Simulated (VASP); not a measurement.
Input of a VASP 6.6.1 run:

The input INCAR:

```
PREC = Accurate
ENCUT = 520
EDIFF = 1E-6
ISMEAR = 0
SIGMA = 0.05
LREAL = False
LASPH = True
NELM = 60
ALGO = Normal
ISIF = 2
LWAVE = False
LCHARG = True
GGA = PS
LELF = True
LVHAR = True
NBANDS = 31
```

Contents of KPOINTS:

```
regular mesh
0
Gamma
  6 6 10
```

POSCAR

```
LaB2Ir3
1.0
    5.4867592671      0.0000000000      0.0000000000
   -2.7433796335      4.7516729097      0.0000000000
    0.0000000000      0.0000000000      3.1451071440
La B Ir
1 2 3
Direct
    0.0000000000      0.0000000000      0.0000000000
    0.3333333333      0.6666666667      0.0000000000
    0.6666666667      0.3333333333      0.0000000000
    0.5000000000      0.0000000000      0.5000000000
    0.5000000000      0.5000000000      0.5000000000
    0.0000000000      0.5000000000      0.5000000000
```

Potentials or basis: VASP PAW PBE potentials, release 64 (La, B, Ir).

Run with:

```console
$ cat potpaw_PBE.64/La/POTCAR potpaw_PBE.64/B/POTCAR potpaw_PBE.64/Ir/POTCAR > POTCAR
$ mpirun -np 1 vasp_std > vasp.out
```

Question: What does it give for the band gap on the k mesh?

Answer: Zero (bands 22 and 23 overlap by 1.46 eV).

Question: Estimate the pressure.

Answer: 0.7 GPa.

Stress tensor (GPa, compression positive):
```
0.61 0.00 0.00
0.00 0.61 0.00
0.00 0.00 0.75
```

Caveat: the PAW data sets were made with another functional, which shifts forces and pressure a little; spin-orbit coupling is left out, which moves the levels of the heavy elements.

Cost: the PBEsol single point behind this (6 atoms in its input) took 1.9 min of wall time on one MPI rank of Intel Xeon Platinum 8259CL (Skylake/Cascade Lake). The host was shared with other jobs.
